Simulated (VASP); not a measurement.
## BaY: electronic free energy of the static lattice less the lowest against volume, fitted and tested on a withheld row

System: BaY, 2 Ba and 2 Y in the cell, space group P4/nmm. From the study “A VASP study of BaY (PW91): structure first, properties next”.

Method: PW91; plane waves and PAW (Ba_sv, Y_sv); invented cell; PW91; plane waves and PAW (Ba_sv, Y_sv); invented cell (VASP 6.6.1). Settings shared by all rows: PAW datasets (Ba_sv, Y_sv), PAW release PBE 64, 5×5×5 k-mesh, ENCUT 400 eV, ISMEAR 1, SIGMA 0.2 eV. The k-sampling is coarse for a metal, so the Fermi level, pressures and the shape of the cell carry errors. Modes at Γ alone can't show that the crystal is stable at other wave vectors. All values are for a static lattice at zero temperature.

Each row is one run; the cell is scaled evenly and the fractional positions agree within 0.0002.

The table, with one value held back:

| volume (Å³/atom) | electronic free energy of the static lattice less the lowest (meV/atom) |
| --- | --- |
| 40.116 | 9.688 |
| 40.969 | 4.207 |
| 41.823 | 1.040 |
| 42.676 | 0.000 |
| 43.53 | 0.919 |
| 44.383 | 3.644 |
| 45.237 | ? |

Fit the rows given and predict the electronic free energy of the static lattice less the lowest at volume = 45.237 Å³/atom.

**Law.** Energy against volume follows the Birch–Murnaghan form, which is a polynomial in the Eulerian strain: third order, a cubic in t = (V/42.676)^(−2/3) − 1. In symbols, E = c0 + c1 t + c2 t² + c3 t³, with electronic free energy of the static lattice less the lowest in meV/atom.

**Fit.** Least squares on 6 rows gives c0 = -4.7957e-4, c1 = 2.48293, c2 = 5506.07 and c3 = -2372.43.

```csv
volume (Å³/atom),t,computed,fit,computed − fit
40.116,0.042103,9.688,9.6875,0.0005
40.969,0.027588,4.207,4.2088,-0.0018
41.823,0.013551,1.040,1.0384,0.0016
42.676,0,0.000,-0.0005,0.0005
43.53,-0.013122,0.919,0.9204,-0.0014
44.383,-0.025808,3.644,3.6435,0.0005
```

The slope vanishes at t = -2.25e-4, so the minimum lies at V = 42.676 × (1 + t)^(−3/2) = 42.69 Å³/atom. There B = V d²E/dV² = (4/9)(1 + t)² (d²E/dt²) / V = 18.4 GPa.

Shape and fractional positions are held, so this modulus can lie above that of a cell free to relax.

**Prediction.** At volume = 45.237 Å³/atom, t = -0.038107, so the law predicts 8.0319 meV/atom. The computed value is 8.044 meV/atom, 0.0121 above the prediction. The row lies beyond the fitted rows, so this is an extrapolation. The miss is 10 times the rms residual of the fit, 0.0012.

Measured cost of this study's runs, whether or not they are used above (VASP, SCF, PW91, BaY, 4 atoms, k-mesh 5×5×5, cutoff 400 eV): 7 runs, 47 to 65 s each, on 2 MPI ranks of AMD EPYC 7R43 (Zen 3), shared host.

[Lines on the potential files, build, host, timing and source positions are cut from VASP's logs without a mark.]

[Logs are printed without paths, hosts, clocks, repeated set-up lines and the standing remarks that a program may print on its own settings, such as how far it seeks lower states.]

[Hosts, paths, dates, database ids (printed as entryN), source tags and the programs' standing remarks are cut or masked in the printed files.]

[A measured line is paired with the nearest computed mode of its activity, which favours agreement.]

[In band tables of VASP the shares of atoms and orbitals are scaled to a sum of 1 inside the atoms' spheres.]
